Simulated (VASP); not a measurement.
# FeI2 (P-3m1) in VASP: relaxation of cell and atoms with PBEsol+D3(BJ)

Aim: the relaxation of cell and atoms of FeI2 with PBEsol+D3(BJ).

Everything below comes from runs of VASP 6.6.1. Logs are shortened: lines on timing, memory, paths and dates and some standing lists are left out, and cuts for length are marked.

## Step 1: The cell of the first run

The structure is trigonal, space group P-3m1 (No. 164). The conventional cell has a = 4.040 Å, b = 4.040 Å, c = 6.750 Å, α = 90.00°, β = 90.00°, γ = 120.00°. Fe (site symmetry -3m) has 6 I at 2.88 Å within 3.8 Å. I (site symmetry 3m) has 3 Fe at 2.88 Å within 3.8 Å.

## Step 2: Relaxation of cell and atoms, PBEsol+D3(BJ), collinear spin, ferromagnetic start

INCAR

```
PREC     = Accurate       # precision mode
ENCUT    = 600            # plane-wave cutoff, eV
EDIFF    = 1E-7           # SCF threshold, eV
ISMEAR   = 0              # smearing method
SIGMA    = 0.1            # smearing width, eV
LREAL    = F              # projectors in reciprocal space
LASPH    = T              # aspherical terms in the spheres
NELM     = 150            # most SCF steps
ALGO     = Normal         # electronic algorithm
ISIF     = 3              # what is computed and relaxed
LWAVE    = F              # write WAVECAR
LCHARG   = F              # write CHGCAR
ISPIN    = 2              # spin polarisation
MAGMOM   = 3.82 0.18 0.18 # initial moments
LORBIT   = 11             # projections on sites
LMAXMIX  = 4              # l up to which the mixer works
GGA      = PS             # functional
IVDW     = 12             # dispersion correction
IBRION   = 2              # ionic algorithm
NSW      = 100            # ionic steps
EDIFFG   = -0.05          # ionic threshold
```

KPOINTS

```
Automatic mesh
0
Gamma
  6 6 4
```

POSCAR

```
FeI2
1.0
    4.0400000000      0.0000000000      0.0000000000
   -2.0200000000      3.4987426310      0.0000000000
    0.0000000000      0.0000000000      6.7500000000
Fe I
1 2
Direct
    0.0000000000      0.0000000000      0.0000000000
    0.3333333330      0.6666666670      0.2500000000
    0.6666666670      0.3333333330      0.7500000000
```

Potentials or basis: VASP PAW PBE potentials, release 64 (Fe, I).

Started as:

```sh
> cat potpaw_PBE.64/Fe/POTCAR potpaw_PBE.64/I/POTCAR > POTCAR
> mpirun -np 1 vasp_std > vasp.out
```

OUTCAR:

```text
PREC = Accurate
   ENCUT = 600
   EDIFF = 1E-7
   ISMEAR = 0
   LREAL = F
   LASPH = T
   NELM = 150
   ISIF = 3
   ISPIN = 2
   LORBIT = 11
   GGA = PS
   IVDW = 12
   IBRION = 2
   NSW = 100
   EDIFFG = -0.05
 IVDW          = 12

 ion  position               nearest neighbor table
   1  0.000  0.000  0.000-   2 2.88   3 2.88   2 2.88   3 2.88   3 2.88   2 2.88
   2  0.333  0.667  0.250-   1 2.88   1 2.88   1 2.88
   3  0.667  0.333  0.750-   1 2.88   1 2.88   1 2.88

  LATTYP: Found a hexagonal cell.
 ALAT       =     4.0400000000
 C/A-ratio  =     1.6707920792

  Lattice vectors:

 A1 = (   4.0400000000,   0.0000000000,   0.0000000000)
 A2 = (  -2.0200000000,   3.4987426310,   0.0000000000)
 A3 = (   0.0000000000,   0.0000000000,   6.7500000000)

Analysis of symmetry for initial positions (statically):
=====================================================================
 Subroutine PRICEL returns:
 Original cell was already a primitive cell.

 Routine SETGRP: Setting up the symmetry group for a
 hexagonal supercell.

 Subroutine GETGRP returns: Found 12 space group operations
 (whereof 12 operations were pure point group operations)
 out of a pool of 24 trial point group operations.

The static configuration has the point symmetry D_3d.

Analysis of symmetry for dynamics (positions and initial velocities):
=====================================================================
 Subroutine PRICEL returns:
 Original cell was already a primitive cell.

 Routine SETGRP: Setting up the symmetry group for a
 hexagonal supercell.

 Subroutine GETGRP returns: Found 12 space group operations
 (whereof 12 operations were pure point group operations)
 out of a pool of 24 trial point group operations.

The dynamic configuration has the point symmetry D_3d.

Analysis of structural, dynamic, and magnetic symmetry:
=====================================================================
 Subroutine PRICEL returns:
 Original cell was already a primitive cell.

 Routine SETGRP: Setting up the symmetry group for a
 hexagonal supercell.

 Subroutine GETGRP returns: Found 12 space group operations
 (whereof 12 operations were pure point group operations)
 out of a pool of 24 trial point group operations.

The overall configuration has the point symmetry D_3d.

 Subroutine INISYM returns: Found 12 space group operations
 (whereof 12 operations are pure point group operations),
 and found     1 'primitive' translations

----------------------------------------------------------------------------------------

                                     Primitive cell

  volume of cell :      95.4107

  direct lattice vectors                    reciprocal lattice vectors
     4.040000000  0.000000000  0.000000000     0.247524752  0.142908482  0.000000000
    -2.020000000  3.498742631  0.000000000     0.000000000  0.285816965  0.000000000
     0.000000000  0.000000000  6.750000000     0.000000000  0.000000000  0.148148148

  length of vectors
     4.040000000  4.040000000  6.750000000     0.285816965  0.285816965  0.148148148

  position of ions in fractional coordinates (direct lattice)
     0.000000000  0.000000000  0.000000000
     0.333333333  0.666666667  0.250000000
     0.666666667  0.333333333  0.750000000

  ion indices of the primitive-cell ions
   primitive index   ion index
                 1           1
                 2           2
                 3           3

----------------------------------------------------------------------------------------

 KPOINTS: Automatic mesh

Automatic generation of k-mesh.
 Grid dimensions read from file:
 generate k-points for:    6    6    4

 Generating k-lattice:

  Cartesian coordinates                     Fractional coordinates (reciprocal lattice)
     0.041254125  0.023818080  0.000000000     0.166666667 -0.000000000  0.000000000
     0.000000000  0.047636161  0.000000000     0.000000000  0.166666667  0.000000000
     0.000000000  0.000000000  0.037037037     0.000000000  0.000000000  0.250000000

  Length of vectors
     0.047636161  0.047636161  0.037037037

  Shift w.r.t. Gamma in fractional coordinates (k-lattice)
     0.000000000  0.000000000  0.000000000

 Subroutine IBZKPT returns following result:
 ===========================================

 Found     24 irreducible k-points:

 Following reciprocal coordinates:
            Coordinates               Weight
  0.000000  0.000000  0.000000      1.000000
  0.166667  0.000000  0.000000      6.000000
  0.333333  0.000000  0.000000      6.000000
  0.500000  0.000000  0.000000      3.000000
  0.166667  0.166667  0.000000      6.000000
  0.333333  0.166667  0.000000     12.000000
[... 16 lines left out ...]
  0.333333  0.166667  0.500000     12.000000
  0.333333  0.333333  0.500000      2.000000
   k-points           NKPTS =     24   k-points in BZ     NKDIM =     24   number of bands    NBANDS=     17
   number of dos      NEDOS =    301   number of ions     NIONS =      3
   total plane-waves  NPLWV =  55296
   dimension x,y,z NGX =    32 NGY =   32 NGZ =   54
   dimension x,y,z NGXF=    64 NGYF=   64 NGZF=  108
   ions per type =               1   2
   NGX,Y,Z   is equivalent  to a cutoff of  13.17, 13.17, 13.30 a.u.
   NGXF,Y,Z  is equivalent  to a cutoff of  26.34, 26.34, 26.60 a.u.
 SYSTEM =  unknown system
   PREC   = accura    normal or accurate (medium, high low for compatibility)
   ISTART =      0    job   : 0-new  1-cont  2-samecut
   ICHARG =      2    charge: 1-file 2-atom 10-const
   ISPIN  =      2    spin polarized calculation?
   LNONCOLLINEAR =      F non collinear calculations
   LSORBIT =      F    spin-orbit coupling
   LASPH  =      T    aspherical Exc in radial PAW
   ENCUT  =  600.0 eV  44.10 Ry    6.64 a.u.   8.07  8.07 13.48*2*pi/ulx,y,z
   NELM   =    150;   NELMIN=  2; NELMDL= -5     # of ELM steps
   EDIFF  = 0.1E-06   stopping-criterion for ELM
   LREAL  =      F    real-space projection
   EDIFFG = -.5E-01   stopping-criterion for IOM
   NSW    =    100    number of steps for IOM
   IBRION =      2    ionic relax: 0-MD 1-quasi-New 2-CG
   NFREE  =      1    steps in history (QN), initial steepest desc. (CG)
   ISIF   =      3    stress and relaxation
   ISYM   =      2    0-nonsym 1-usesym 2-fastsym
   POTIM  = 0.5000    time-step for ionic-motion
   TEBEG  =    0.0;   TEEND  =   0.0 temperature during run
   PSTRESS=    0.0 pullay stress
   NELECT =      22.0000    total number of electrons
   NUPDOWN=      -1.0000    fix difference up-down
   EMIN   =  10.00;   EMAX   =-10.00  energy-range for DOS
   EFERMI =   0.00;   METHOD = LEGACY
   ISMEAR =     0;   SIGMA  =   0.10  broadening in eV -4-tet -1-fermi 0-gaus
   EFERMI_NEDOS =   21; number of points for ismear=-14 and -15
   IALGO  =     38    algorithm
   IMIX   =      4    mixing-type and parameters
     AMIX     =   0.40;   BMIX     =  1.00
     AMIX_MAG =   1.60;   BMIX_MAG =  1.00
  volume/ion in A,a.u.               =      31.80       214.62
  Fermi-wavevector in a.u.,A,eV,Ry     =   1.003884  1.897065 13.711710  1.007782
  Thomas-Fermi vector in A             =   2.136464
   LORBIT       =     11    0 simple, 1 ext, 2 COOP (PROOUT), +10 PAW based schemes
   GGA     = PS    functional components
   LHFCALC =     F    Hartree Fock is set to
   AEXX    =    0.0000 exact exchange contribution
   IVDW    =    12    specifies the selected vdW correction
   LEPSILON=     F    determine dielectric tensor
   LRPA    =     F    only Hartree local field effects (RPA)
 conjugate gradient relaxation of ions
 spin polarized calculation
 Gauss-broadening in eV      SIGMA  =   0.10
  energy-cutoff  :      600.00
  volume of cell :       95.41
 maximum number of plane-waves:      3198
   NGX = 17   NGY = 17   NGZ = 27

--------------------------------------- Ionic step        1  -------------------------------------------

 number of electron      22.0000001 magnetization       3.9998821

 Free energy of the ion-electron system (eV)
  ---------------------------------------------------
  ext. energy  EPLUGINS =         0.00000000
  ---------------------------------------------------
  free energy    TOTEN  =       -12.44225131 eV

  energy without entropy =      -12.42315348  energy(sigma->0) =      -12.43270239

------------------------ aborting loop because EDIFF is reached ----------------------------------------

 Edisp (eV)   -0.95536

 E8    (eV) :    -0.6365

  FORCE on cell =-STRESS in cart. coord.  units (eV):
  Direction    XX          YY          ZZ          XY          YZ          ZX
  --------------------------------------------------------------------------------------
  -------------------------------------------------------------------------------------
  Total      -3.14112    -3.14112    -3.21146     0.00000    -0.00000     0.00000
  in kB     -52.74698   -52.74698   -53.92823     0.00000    -0.00000     0.00000
  external pressure =      -53.14 kB  Pullay stress =        0.00 kB
[... 22 lines left out ...]
  energy  without entropy=      -13.3785115070  energy(sigma->0) =      -13.38806042

--------------------------------------- Ionic step        2  -------------------------------------------

 number of electron      21.9999999 magnetization       3.9476993

 E-fermi :   5.5626     XC(G=0):  -9.7165

 val. band max:        5.5259014175   @ k =   0.0000   0.0000   0.0000
 cond. band min:       5.5991232286   @ k =   0.1667   0.0000   0.2500
 fundamental gap:      0.0732218111
 Fermi energy:         5.5625589201

 spin component 1

 k-point     1 :       0.0000    0.0000    0.0000
  band No.  band energies     occupation
      1      -8.9008      1.00000
      2      -7.6834      1.00000
      3      -0.6379      1.00000
      4       1.2856      1.00000
      5       1.2856      1.00000
      6       2.5257      1.00000
[... 9 lines left out ...]
     16      11.6589      0.00000
     17      11.6589      0.00000
[... 442 lines left out ...]
  band No.  band energies     occupation
      1      -7.3858      1.00000
      2      -7.3858      1.00000
      3       0.1697      1.00000
      4       0.3097      1.00000
      5       0.3097      1.00000
      6       1.3104      1.00000
[... 9 lines left out ...]
     16      10.2290      0.00000
     17      11.4356      0.00000
 Fermi energy:         5.5625589201

 spin component 2

 k-point     1 :       0.0000    0.0000    0.0000
  band No.  band energies     occupation
      1      -8.6906      1.00000
      2      -7.4909      1.00000
      3      -0.2585      1.00000
      4       2.9502      1.00000
      5       2.9502      1.00000
      6       4.6612      1.00000
[... 9 lines left out ...]
     16      12.0802      0.00000
     17      12.0802      0.00000
[... 533 lines left out ...]
  FREE ENERGIE OF THE ION-ELECTRON SYSTEM (eV)
  ---------------------------------------------------
  free  energy   TOTEN  =       -13.4893086081 eV

  energy  without entropy=      -13.4752012943  energy(sigma->0) =      -13.48225495

[... ionic steps 4 to 21 ...]

--------------------------------------- Ionic step       22  -------------------------------------------

 number of electron      22.0000001 magnetization       3.9999122

------------------------ aborting loop because EDIFF is reached ----------------------------------------

 Edisp (eV)   -1.04398

 E8    (eV) :    -0.6953
[... 71 lines left out ...]
  energy  without entropy=      -13.5724974746  energy(sigma->0) =      -13.57936890

--------------------------------------- Ionic step       24  -------------------------------------------

 number of electron      22.0000000 magnetization       3.9999158

 Free energy of the ion-electron system (eV)
  ---------------------------------------------------
  ext. energy  EPLUGINS =         0.00000000
  ---------------------------------------------------
  free energy    TOTEN  =       -12.53727604 eV

  energy without entropy =      -12.52348480  energy(sigma->0) =      -12.53038042

 E-fermi :   4.9335     XC(G=0):  -9.4945

 val. band max:        4.9055023469   @ k =   0.0000   0.0000   0.0000
 cond. band min:       4.9620480887   @ k =   0.1667   0.0000   0.2500
 fundamental gap:      0.0565457418
 Fermi energy:         4.9335007587

 spin component 1

 k-point     1 :       0.0000    0.0000    0.0000
  band No.  band energies     occupation
      1      -9.1039      1.00000
      2      -8.0792      1.00000
      3      -0.9482      1.00000
      4       0.8640      1.00000
      5       0.8640      1.00000
      6       1.8725      1.00000
[... 9 lines left out ...]
     16      11.0454      0.00000
     17      11.0454      0.00000
[... 442 lines left out ...]
  band No.  band energies     occupation
      1      -7.8140      1.00000
      2      -7.8140      1.00000
      3      -0.0142      1.00000
      4       0.0741      1.00000
      5       0.0741      1.00000
      6       0.8794      1.00000
[... 9 lines left out ...]
     16       9.4149      0.00000
     17      10.7204      0.00000
 Fermi energy:         4.9335007587

 spin component 2

 k-point     1 :       0.0000    0.0000    0.0000
  band No.  band energies     occupation
      1      -8.9099      1.00000
      2      -7.8997      1.00000
      3      -0.5894      1.00000
      4       2.6292      1.00000
      5       2.6292      1.00000
      6       4.0041      1.00000
[... 9 lines left out ...]
     16      11.4660      0.00000
     17      11.4660      0.00000
[... 492 lines left out ...]
  FREE ENERGIE OF THE ION-ELECTRON SYSTEM (eV)
  ---------------------------------------------------
  free  energy   TOTEN  =       -13.5863610185 eV

  energy  without entropy=      -13.5725697748  energy(sigma->0) =      -13.57946540

 reached required accuracy - stopping structural energy minimisation

 total charge

# of ion       s       p       d       tot
------------------------------------------
    1        0.298   0.288   6.074   6.659
    2        1.513   2.743   0.031   4.287
    3        1.513   2.743   0.031   4.287
--------------------------------------------------
tot          3.324   5.773   6.137  15.234

 magnetization (x)

# of ion       s       p       d       tot
------------------------------------------
    1        0.025   0.021   3.331   3.377
    2        0.011   0.167   0.001   0.179
    3        0.011   0.167   0.001   0.179
--------------------------------------------------
tot          0.048   0.355   3.333   3.736
```

Run time: 24 min. Hardware: 1 thread of Intel Xeon Platinum 8488C (Sapphire Rapids), shared host; peak memory 0.35 GiB.

What came out:

```
Free energy                                           : -13.5864 eV
Relaxed volume                                        : 28.82 Å³/atom
Relaxed cell                                          : a = 3.918 Å, b = 3.918 Å, c = 6.501 Å, α = 90.00°, β = 90.00°, γ = 120.00°
Space group after relaxing (to 0.1 Å)                 : P-3m1 (No. 164)
Energy gained by relaxing                             : 62.9 meV/atom
Ionic steps                                           : 24
Pressure after relaxing                               : 0.0 GPa
Largest force after relaxing                          : 0.022 eV/Å
Band gap on the k mesh                                : zero (filled and empty bands overlap)
Net moment                                            : 4.00 μB per cell
Site moments                                          : Fe +3.38; I +0.18 μB
Valence electrons inside the program's atomic spheres : Fe 6.66; I 4.29
Dispersion energy per atom                            : -0.350 eV
```

Forces on the atoms (eV/Å):
```
Fe   0.000  0.000  0.000
I    0.000  0.000 -0.022
I    0.000  0.000  0.022
```

Stress tensor (GPa, compression positive):
```
 0.09  0.00  0.00
 0.00  0.09  0.00
 0.00  0.00 -0.15
```

Step by step:
```
step  energy change (eV)  largest force (eV/Å)  pressure (GPa)  volume (Å³)
   1              0.0000                0.7396           -5.31        95.41
   2             -0.0926                0.3434            1.21        81.57
   3             -0.0917                0.9065            4.91        87.54
   4             -0.1357                0.4894           -4.01        91.18
   5             -0.1756                0.2543           -2.63        89.54
   6             -0.1664                1.4922            8.34        88.53
   7             -0.1791                0.1097           -1.75        89.31
   8             -0.1800                0.3607            1.19        88.95
   9             -0.1805                0.1011           -0.43        89.11
  10             -0.1825                0.1353           -0.08        88.77
  11             -0.1857                0.2711            1.26        87.75
  12             -0.1861                0.1943            0.79        87.74
  13             -0.1866                0.0023           -0.38        87.72
  14             -0.1866                0.0057           -0.39        87.69
  15             -0.1868                0.0160           -0.42        87.63
  16             -0.1870                0.0362           -0.48        87.49
  17             -0.1873                0.0762           -0.59        87.21
  18             -0.1875                0.0874            0.49        87.01
  19             -0.1875                0.0321            0.14        87.07
  20             -0.1876                0.0332            0.14        87.04
  21             -0.1879                0.0369            0.20        86.96
  22             -0.1882                0.0443            0.30        86.78
  23             -0.1886                0.0625            0.54        86.44
  24             -0.1888                0.0222            0.01        86.45
```

Final structure:
```
Fe I
1.0
     3.91847    0.00000    0.00000
    -1.95923    3.39349    0.00000
     0.00000    0.00000    6.50120
Fe I
1 2
Cartesian
  1.9592 3.3935 0.0000
  0.0000 2.2623 1.6624
  1.9592 1.1312 4.8388
```

Levels at points of the mesh, in eV from the Fermi level:
Spin up:
```csv
k point,band 10,band 11,band 12,band 13,band 14,band 15,band 16,band 17
"(0.00, 0.00, 0.00)",-1.05,-1.05,-0.44,-0.44,2.97,3.89,6.11,6.11
"(0.50, 0.00, 0.00)",-2.74,-2.72,-1.23,-0.41,2.80,4.27,4.65,5.89
"(0.00, 0.00, 0.50)",-1.26,-1.26,-0.19,-0.19,4.15,4.50,5.83,5.83
"(0.50, 0.00, 0.50)",-2.47,-2.36,-0.89,-0.83,2.31,3.75,4.63,5.60
```
Spin down:
```csv
k point,band 6,band 7,band 8,band 9,band 10,band 11,band 12,band 13
"(0.00, 0.00, 0.00)",-0.93,-0.84,-0.84,-0.24,-0.24,-0.03,1.33,1.33
"(0.50, 0.00, 0.00)",-2.85,-2.50,-2.34,-0.43,0.17,0.33,1.11,1.43
"(0.00, 0.00, 0.50)",-2.21,-1.05,-1.05,-0.25,-0.25,0.09,1.53,1.53
"(0.50, 0.00, 0.50)",-2.62,-2.27,-2.15,-0.47,0.17,0.34,1.11,1.49
```

Caveat: the PAW data sets were made with another functional, which shifts forces and pressure a little; spin-orbit coupling is left out, which moves the levels of the heavy elements; semilocal functionals often make such compounds metallic where correlation or magnetic order opens a gap, which also shifts bond lengths; the relaxation stopped at a loose force limit of 0.05 eV/Å, so its end isn't a converged minimum.

The gap in the log of VASP goes by the Fermi energy; the results here count the filled bands.